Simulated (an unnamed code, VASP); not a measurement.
# Cross-check of AlCr2 between VASP and the unnamed code

Wanted: the spread between two codes on one cell, functional and k mesh. The cell is taken from a series of VASP runs on this material, whose earlier steps may have relaxed, scaled or displaced it; both programs get it as it stands.

Method: plane waves, with VASP 6.6.1 beside it; relaxation of cell and atoms at LDA and relaxation of cell and atoms at PBE, in the unnamed code.

**1. The starting structure**

The structure is tetragonal, space group I4/mmm (No. 139). Conventional cell: a = 2.894 Å, b = 2.894 Å, c = 8.498 Å, α = 90.00°, β = 90.00°, γ = 90.00°. Nearest to Cr lie 4 Cr at 2.33 Å and 5 Al at 2.58 to 2.68 Å. Nearest to Al lie 10 Cr at 2.58 to 2.68 Å. Farther neighbours are not listed.

As a file:

```cif
data_structure
_symmetry_space_group_name_H-M 'P 1'
_symmetry_Int_Tables_number 1
_cell_length_a 4.7158
_cell_length_b 4.7158
_cell_length_c 4.7158
_cell_angle_alpha 144.267
_cell_angle_beta 144.267
_cell_angle_gamma 51.429
_cell_volume 35.58
loop_
_atom_site_label
_atom_site_type_symbol
_atom_site_fract_x
_atom_site_fract_y
_atom_site_fract_z
_atom_site_occupancy
Cr1 Cr 0.68487 0.68487 0.00000 1
Cr2 Cr 0.31513 0.31513 0.00000 1
Al3 Al 0.00000 0.00000 0.00000 1
```

**2. The unnamed code: relaxation of cell and atoms, LDA**

The unnamed code runs on its default PAW (the set named soft_2) files.

The relaxed volume is the usual yardstick between codes: its relative difference is about their pressure difference at one cell divided by the bulk modulus.

Input file input.yaml:

```yaml
crystal:
  lattice:
    - [-1.4468204372, 1.4468204372, 4.2487646221]
    - [1.4468204372, -1.4468204372, 4.2487646221]
    - [1.4468204372, 1.4468204372, -4.2487646221]
  atoms:
    - { symbol: Cr, position: [0.6848721919, 0.6848721919, 0.0], spin: 3.0 }
    - { symbol: Cr, position: [0.3151278081, 0.3151278081, 0.0], spin: -3.0 }
    - { symbol: Al, position: [0.0, 0.0, 0.0] }
hamiltonian:
  xc: lda
  pseudopotentials: { kind: paw }
magnetization:
  spin_polarized: true
kpoints:
  mp_grid: { grid: [16, 16, 16] }
scf:
  occupations: { method: methfessel_paxton, width: 0.15 }
relax:
  f_tol: 0.01
  max_steps: 60
  cell: { stress_tol: 0.05 }
output:
  forces: true
  stress: true
```

Started as:

```console
> dft run input.yaml --threads 4 --pin off --max-ram 9216MiB --backend cpu --events-out ev --progress --plain --runs-dir out
```

Numbers of over 12 decimals in the logs are rounded to 6 here.

What it wrote:

```text
basis.fft_grid_basis auto: the FFT boxes are laid along the combinations [[1, 0, 1], [0, 1, 1], [0, 0, 1]] of the cell's own vectors, 2.894, 2.894 and 4.716 Å long. The dense box has 20×20×32 points. Along the cell's own vectors, as sized, it would have 32×32×32, 2.56 times as many. Of the 8 symmetry operations that the crystal satisfies within crystal.symmetry.tolerance (time reversal apart; of a slab, those that ke [...]
Engine: dft, aarch64-unknown-linux-gnu
Pseudopotentials: kind: paw
Pseudopotential: Cr, paw, valence charge 14, recommended cutoff 420 eV (normal), Cr.paw
Pseudopotential: Al, paw, valence charge 3, recommended cutoff 420 eV (normal), Al.paw
Functional definition: SPW92
  exchange = slater_x
  correlation = pw_c
Crystal: 3 atoms, lattice volume = 35.576 Å³
Basis set: ecut = 420 eV, 691 PW (Γ), FFT grids on a1+a3, a2+a3, a3
Bands: 23, of which v1, the nominal top of the filled ones, is band 16 counted from 1 (15 counted from 0)
Symmetry: 8 space group operations
Space group: I4mm (ITA 107), of the structure as read, at distance tolerance 3.3e-5 Å
Magnetic group: BNS 139.533 (UNI 1193), of the structure as read, at distance tolerance 3.3e-5 Å
k-points: 349 of 4096 (time reversal used)
Non-local potential: Cr, projectors of the file, l = 0: 3, l = 1: 2, l = 2: 3, l = 3: 1
Non-local potential: Al, projectors of the file, l = 0: 2, l = 1: 2, l = 2: 1
PAW form: soft (Blöchl's): semilocal exchange-correlation on the pseudo side does not see the compensation charge
PAW frozen core: Cr, regenerated for the run's functional, and the local potential with it (the file was generated under x = pbe(κ = 0.804, μ = 0.219515), c = pbe(β = 0.066725))
PAW frozen core: Al, regenerated for the run's functional, and the local potential with it (the file was generated under x = pbe(κ = 0.804, μ = 0.219515), c = pbe(β = 0.066725))
PAW one-centre angular grid: Cr, 590 points (default); XC on 64 Gauss nodes
PAW one-centre angular grid: Al, 110 points (default); XC on 64 Gauss nodes
Initial density: superposition of atomic densities (chi_scale 0.1, normalization cell)
Starting moments: Σ|m| = 6 μB on 2 of 3 sites
Starting magnetic order: antiferromagnet; an inversion exchanges its spin sublattices: spin-degenerate at every k-point
Initial wavefunctions: pseudopotential atomic-orbital guess
Functional: x = slater, c = lda
SCF iter   1: F=—  HF=-7162.488670 eV  |F-HF|=—  |Δ(HF+E_count)|=         —  Δρ=1.13e-1 (↑1.13e-1 ↓1.13e-1)  dr2=1.07e1  dr2_m=1.39e0  M=-0.000 μB ∫|m|=3.593 μB  β_m=0.30  ethr=3.10e-3  ⟨swp⟩=4.1  Hψ=60348  notcnv=0
Mixer restart at iter 1: flushing history
preconditioner: auto → Kerker (q_TF=auto, 2.666 Å⁻¹)  [metal: Δε(μ)=0.007 eV  Ē_g=7.339 eV  σ=0.150 eV  W_gap=0.03  n_scr=10 (ndim 8)  ℏωp=24.1 eV  f_vac=0.000  D(μ)=1.81/eV (n_scr^D=12)]
spin=Collinear: Kerker preconditioning applied to the charge; magnetization (m = ρ↑ − ρ↓) channel mixes plain (no charge-response kernel on spin).
SCF iter   2: F=—  HF=-7159.374927 eV  |F-HF|=—  |Δ(HF+E_count)|=    3.11e0  Δρ=6.00e-2 (↑6.00e-2 ↓6.00e-2)  dr2=2.66e0  dr2_m=5.15e-1  M=-0.000 μB ∫|m|=3.628 μB  β_m=0.44  ethr=3.10e-3  ⟨swp⟩=2.0  Hψ=34990  notcnv=0  defer=1330
SCF iter   3: F=—  HF=-7158.700557 eV  |F-HF|=—  |Δ(HF+E_count)|=   6.74e-1  Δρ=2.51e-2 (↑2.51e-2 ↓2.51e-2)  dr2=1.63e-1  dr2_m=1.54e-1  M=-0.000 μB ∫|m|=3.353 μB  β_m=0.72  ethr=3.10e-3  ⟨swp⟩=2.8  Hψ=30790  notcnv=0  defer=1352
SCF iter   4: F=—  HF=-7159.746243 eV  |F-HF|=—  |Δ(HF+E_count)|=         —  Δρ=7.85e-2 (↑7.85e-2 ↓7.85e-2)  dr2=4.69e-2  dr2_m=2.00e0  M=0.000 μB ∫|m|=1.048 μB  β_m=0.72  ethr=5.27e-4  ⟨swp⟩=2.5  Hψ=33355  notcnv=0  defer=1372
Mixer restart at iter 4: flushing history
SCF iter   5: F=—  HF=-7159.464806 eV  |F-HF|=—  |Δ(HF+E_count)|=   2.81e-1  Δρ=3.60e-2 (↑3.60e-2 ↓3.60e-2)  dr2=3.77e-2  dr2_m=4.18e-1  M=-0.000 μB ∫|m|=0.682 μB  β_m=0.86  ethr=1.51e-4  ⟨swp⟩=2.1  Hψ=28352  notcnv=0  defer=1368
SCF iter   6: F=—  HF=-7159.438870 eV  |F-HF|=—  |Δ(HF+E_count)|=   2.59e-2  Δρ=1.36e-2 (↑1.36e-2 ↓1.36e-2)  dr2=8.11e-2  dr2_m=3.38e-2  M=-0.000 μB ∫|m|=0.139 μB  β_m=0.67  ethr=1.22e-4  ⟨swp⟩=2.0  Hψ=32306  notcnv=0  defer=1352
SCF iter   7: F=—  HF=-7159.407485 eV  |F-HF|=—  |Δ(HF+E_count)|=   3.14e-2  Δρ=3.78e-3 (↑3.78e-3 ↓3.78e-3)  dr2=3.38e-4  dr2_m=4.54e-3  M=0.000 μB ∫|m|=0.092 μB  β_m=0.84  ethr=1.22e-4  ⟨swp⟩=2.0  Hψ=33082  notcnv=0  defer=1322
SCF iter   8: F=—  HF=-7159.407664 eV  |F-HF|=—  |Δ(HF+E_count)|=   1.79e-4  Δρ=4.62e-4 (↑4.62e-4 ↓4.62e-4)  dr2=3.48e-4  dr2_m=7.06e-6  M=-0.000 μB ∫|m|=0.006 μB  β_m=0.92  ethr=1.09e-6  ⟨swp⟩=2.2  Hψ=25536  notcnv=0  defer=1322
SCF iter   9: F=—  HF=-7159.407628 eV  |F-HF|=—  |Δ(HF+E_count)|=   3.66e-5  Δρ=5.79e-5 (↑5.79e-5 ↓5.75e-5)  dr2=7.09e-6  dr2_m=5.17e-7  M=0.000 μB ∫|m|=0.001 μB  β_m=0.96  ethr=1.09e-6  ⟨swp⟩=2.0  Hψ=20070  notcnv=0  defer=1322
SCF iter  10: F=—  HF=-7159.392765 eV  |F-HF|=—  |Δ(HF+E_count)|=         —  Δρ=7.97e-5 (↑7.79e-5 ↓7.97e-5)  dr2=2.86e-6  dr2_m=2.71e-7  M=-0.000 μB ∫|m|=0.003 μB  β_m=0.96  ethr=2.29e-8  ⟨swp⟩=2.1  Hψ=20202  notcnv=0  defer=1322
Mixer restart at iter 10: flushing history
iteration 10: the input's own smearing fills from here on; a Gaussian of 0.15 eV has filled iterations ahead of it
SCF iter  11: F=—  HF=-7159.392764 eV  |F-HF|=—  |Δ(HF+E_count)|=   6.33e-7  S|Δr|=    0.00e0  Δρ=5.26e-5 (↑5.26e-5 ↓3.13e-5)  dr2=1.78e-6  dr2_m=1.67e-7  M=0.000 μB ∫|m|=0.002 μB  β_m=0.95  ethr=9.22e-9  ⟨swp⟩=2.1  Hψ=20239  notcnv=0  defer=1322
SCF iter  12: F=—  HF=-7159.392765 eV  |F-HF|=—  |Δ(HF+E_count)|=   1.21e-6  S|Δr|=    0.00e0  Δρ=1.44e-4 (↑1.06e-4 ↓1.44e-4)  dr2=2.85e-5  dr2_m=1.20e-7  M=-0.000 μB ∫|m|=0.002 μB  β_m=0.64  ethr=5.75e-9  ⟨swp⟩=2.0  Hψ=24399  notcnv=0  defer=1322  recentre
SCF iter  13: F=—  HF=-7159.392764 eV  |F-HF|=—  |Δ(HF+E_count)|=   9.65e-7  S|Δr|=    0.00e0  Δρ=9.16e-5 (↑9.16e-5 ↓5.42e-5)  dr2=9.76e-6  dr2_m=1.16e-7  M=0.000 μB ∫|m|=0.002 μB  β_m=0.46  ethr=5.75e-9  ⟨swp⟩=2.8  Hψ=24206  notcnv=0  defer=1322
SCF iter  14: F=—  HF=-7159.392764 eV  |F-HF|=—  |Δ(HF+E_count)|=   4.14e-7  S|Δr|=    0.00e0  Δρ=2.18e-5 (↑1.29e-5 ↓2.18e-5)  dr2=6.37e-8  dr2_m=8.58e-8  M=-0.000 μB ∫|m|=0.002 μB  β_m=0.73  ethr=3.23e-10  ⟨swp⟩=2.8  Hψ=48305  notcnv=0
SCF iter  15: F=—  HF=-7159.392764 eV  |F-HF|=—  |Δ(HF+E_count)|=   8.47e-8  S|Δr|=    0.00e0  Δρ=8.16e-6 (↑8.16e-6 ↓7.84e-6)  dr2=3.79e-8  dr2_m=8.40e-9  M=0.000 μB ∫|m|=0.001 μB  β_m=0.87  ethr=2.06e-10  ⟨swp⟩=3.4  Hψ=41272  notcnv=0
SCF iter  16: F=—  HF=-7159.392764 eV  |F-HF|=—  |Δ(HF+E_count)|=   6.16e-9  S|Δr|=    0.00e0  Δρ=2.25e-6 (↑2.17e-6 ↓2.25e-6)  dr2=5.20e-9  dr2_m=3.67e-10  M=0.000 μB ∫|m|=0.000 μB  β_m=0.87  ethr=1.22e-10  ⟨swp⟩=3.0  Hψ=35054  notcnv=0
SCF iter  17: F=-7159.392764 eV  HF=-7159.392764 eV  |F-HF|=2.15e-10  |Δ(HF+E_count)|=   1.14e-9  S|Δr|=    0.00e0  Δρ=5.38e-7 (↑5.29e-7 ↓5.38e-7)  dr2=3.78e-10  dr2_m=2.31e-12  M=0.000 μB ∫|m|=0.000 μB  ethr=1.68e-11  ⟨swp⟩=2.8  Hψ=31770  notcnv=0
WARN: the starting moments were not kept: the SCF closed with an absolute magnetisation of 8.9e-6 μB, where they sum to 6 μB in size (2 sites). That is at most 0.1 of that sum. Measured as dr2_m measures the in/out step, that magnetisation stands 3.7e-11 eV from none, at or under the dr2_threshold of 1.0e-7 eV: it is no larger than a step whose dr2_m would equal this threshold. The system may hold no moment; this SCF [...]
SCF 1 converged in 17 iterations: F = -7159.392764 eV  dr2 = 3.78e-10
  greatest PAW one-centre occupation: 1.000 electrons in one spin orbital (limit 2), on the Cr atom at site 0 (counted from 0), in its partial waves of l = 0
relax step   1: F+E_penalty+E_count = -7159.39276385 eV  Δ(F+E_penalty+E_count) = +0.000e0 eV  max|allowed force component| = 1.834e-2 eV/Å  Δτ_max = 0.0000 Å  P = +0.067 GPa  Ω = 35.576 Å³  (17 SCF iters, dr2 threshold 1.00e-7 eV, accepted)
[...]
relax step   2: F+E_penalty+E_count = -7159.39276789 eV  Δ(F+E_penalty+E_count) = -4.037e-6 eV  max|allowed force component| = 1.518e-3 eV/Å  Δτ_max = 0.0006 Å  P = -0.001 GPa  Ω = 35.591 Å³  energy of the carried Pulay correction = -1.099e-5 eV  (9 SCF iters, dr2 threshold 2.10e-8 eV, accepted)
[...]
relax step   3: F+E_penalty+E_count = -7159.39277895 eV  Δ(F+E_penalty+E_count) = -1.106e-5 eV  max|allowed force component| = 1.521e-3 eV/Å  Δτ_max = 0.0000 Å  P = -0.001 GPa  Ω = 35.591 Å³  stress off target by 4.12e-2 GPa  SCF on the basis re-selected at this cell (its energy is not comparable with the rows above)  (5 SCF iters)
basis re-selected at this cell: Δ(F+E_penalty+E_count) = -1.106e-5 eV, ΔP = +0.001 GPa vs the last step (what re-selecting the basis moved, of the pressure what is left beyond the Pulay correction that the steps carried, after the strain that the cell walked since its last selection, with what the two solves' SCF thresholds leave and, on support functions, any second-order correction that the steps lacked; it is no m [...]
SCF converged after 5 iterations
Stability not checked: this state was not tested for a lower state beside it, because cold or Methfessel-Paxton smearing, or corrected tetrahedra, fill the levels in a way that the test cannot read (fill_not_monotonic; see scf.lower_state_search)
Magnetization: -0.0000 μB (15.5000 up, 15.5000 down)
Absolute magnetization: 0.0000 μB (∫|ρ↑−ρ↓|, with the PAW one-centre terms)
Spin contamination: 0.0000 ħ² per cell (⟨S²⟩ above its minimum at these occupations)
Per-site moments (μB) at R_I (Å): [(-8.265446632914924e-6, 0.959510), (8.249157732225278e-6, 0.959510), (1.016261666629991e-9, 1.064402)]
Free energy (F): -7159.392779 eV
Harris-Foulkes:  -7159.392779 eV  (|F-HF|=0.00e0)
Internal energy: -7159.390273 eV  (E = F + TS)
E sigma→0 (E₀):  -7159.392153 eV
Entropy (-TS):   -0.002506 eV (-0.835 meV/atom)
Fermi energy:    15.831297 eV
--- Per-component energies (eV) ---
  E_band       = -340.461638
  E_kinetic    = 718.608042
  E_local      = -3377.723358  (includes V_loc(G=0)·N_el)
  E_nonlocal   = 180.699087
  E_hartree    = 1508.354549
  E_xc         = -320.026094
  E_vxc        = -389.347882  (∫ρ·V_xc dr)
  E_paw        = -2728.259192  (= ΣΔE_a)
  E_vpaw       = -489.407284  (= ΣTr[D̂ρ^β])
  E_aug_tail   = 0.000629  (compensation charges beyond the density's cutoff)
  E_ewald      = -3141.829902
  E_core_change = 0.785966  (= ΣΔE_core)
  E_smearing   = -0.002506  (= −TS)
  E_closure    = -0.000000  (closes the sum)
  Σ components = -7159.392779   (vs F -7159.392779, Δ=0.00e0)
--- Forces (eV/Å), atoms counted from 1 ---
  atom   1  Cr     0.00000000     0.00000000     0.00152130
  atom   2  Cr    -0.00000000     0.00000000    -0.00152071
  atom   3  Al     0.00000000     0.00000000    -0.00000062
  max |Σ_I F_I| component: 3.68e-8 eV/Å
--- Stress (GPa, compression-positive) ---
       -0.021619       0.000000       0.000000
        0.000000      -0.021619       0.000000
        0.000000       0.000000       0.041155
  P = ⅓ Tr σ = -0.0007 GPa (-0.007 kbar)
--- Relaxed structure (2 steps of the walk, 2 accepted, 1 SCFs on fresh bases) ---
  F+E_penalty+E_count = -7159.39277895 eV   max|allowed force component| = 1.521e-3 eV/Å   (the final SCF, on the basis selected at the relaxed cell)
  cell:  # Å, volume = 35.5912 Å³
    - [-1.447056, 1.447056, 4.249244]
    - [1.447056, -1.447056, 4.249244]
    - [1.447056, 1.447056, -4.249244]
  atoms:
    - { symbol: Cr, position: [0.684943, 0.684943, 0] }
    - { symbol: Cr, position: [0.315057, 0.315057, 0] }
    - { symbol: Al, position: [4.443752667434179e-9, 4.443752667434179e-9, 0] }
```

It took 91 s on 4 threads of Arm Neoverse N1, shared host; peak memory 0.82 GiB.

(Continued in part 2 of 2.)

[Lines on the potential files, build, host, timing and source positions are cut from VASP's logs without a mark.]

[Logs are printed without paths, hosts, clocks, repeated set-up lines and the standing remarks that a program may print on its own settings, such as how far it seeks lower states.]

[Hosts, paths, dates, database ids (printed as entryN), source tags and the programs' standing remarks are cut or masked in the printed files.]
